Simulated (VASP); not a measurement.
A run of VASP 6.6.1:

INCAR

```
ALGO = Normal
EDIFF = 1E-6
ENCUT = 520
GGA = PE
GGA_COMPAT = F
ISIF = 2
ISMEAR = 0
LASPH = T
LCHARG = F
LMAXMIX = 4
LNONCOLLINEAR = T
LORBIT = 11
LORBMOM = T
LREAL = F
LSORBIT = T
LWAVE = F
MAGMOM = 0 0 0 0 0 0
NBANDS = 32
NELM = 150
PREC = Accurate
SIGMA = 0.1
```

Contents of KPOINTS:

```
k-points
0
Gamma
  6 6 6
```

POSCAR

```
CaPd
1.0
    3.5056854800      0.0000000000      0.0000000000
    0.0000000000      3.5056854800      0.0000000000
    0.0000000000      0.0000000000      3.5056854800
Ca Pd
1 1
Direct
    0.0000000000      0.0000000000      0.0000000000
    0.5000000000      0.5000000000      0.5000000000
```

Potentials or basis: VASP PAW PBE potentials, release 64 (Ca_sv, Pd).

Run with:

```sh
$ cat potpaw_PBE.64/Ca_sv/POTCAR potpaw_PBE.64/Pd/POTCAR > POTCAR
$ mpirun -np 1 vasp_ncl > vasp.out
```

Hardware: 1 thread of Intel(R) Xeon(R) 6975P-C (Granite Rapids), on a shared host.

**Question.** Estimate the wall time of this run.

**Answer.** Wall time 34 s on 1 thread of Intel(R) Xeon(R) 6975P-C (Granite Rapids), on a shared host, peak memory 0.25 GiB. Counts: scf iterations 12, k points 20.
